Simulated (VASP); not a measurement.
Here is a VASP 6.6.1 calculation.

INCAR

```
ALGO     = Normal         # electronic algorithm
EDIFF    = 1E-6           # SCF threshold, eV
ENCUT    = 520            # plane-wave cutoff, eV
GGA      = PE             # functional
ISIF     = 2              # what is computed and relaxed
ISMEAR   = 0              # smearing method
LASPH    = True           # aspherical terms in the spheres
LCHARG   = False          # write CHGCAR
LREAL    = False          # projectors in reciprocal space
LWAVE    = False          # write WAVECAR
NBANDS   = 18             # bands
NELM     = 60             # most SCF steps
PREC     = Accurate       # precision mode
SIGMA    = 0.1            # smearing width, eV
```

The input KPOINTS:

```
k-points
0
Gamma
  15 15 14
```

The input POSCAR:

```
GaCo
1.0
    3.2554967473      0.0000000000      0.0000000000
   -1.6277483736      2.8193428851      0.0000000000
    0.0000000000      0.0000000000      2.9913960868
Ga Co
1 1
Direct
    0.3333333333      0.6666666667      0.5000000000
    0.0000000000      0.0000000000      0.0000000000
```

Potentials or basis: VASP PAW PBE potentials, release 64 (Ga_d, Co).

The run is started by

```sh
$ cat potpaw_PBE.64/Ga_d/POTCAR potpaw_PBE.64/Co/POTCAR > POTCAR
$ mpirun -np 1 vasp_std > vasp.out
```

Question: Predict the pressure.

Answer: 0.1 GPa.

Question: Predict the band gap on the k mesh.

Answer: Zero (bands 11 and 12 overlap by 0.18 eV).

Stress tensor (GPa, compression positive):
```
0.08 0.00 0.00
0.00 0.08 0.00
0.00 0.00 0.27
```

Caveat: the run has no spin polarisation. Spin polarisation is off, so any magnetic state and its effect on volume and gap are missing.

Time and hardware: the PBE single point behind this (2 atoms in its input) took 36 s of wall time on one MPI rank of Intel Xeon Platinum 8488C (Sapphire Rapids). The host was shared, so the time is rough.
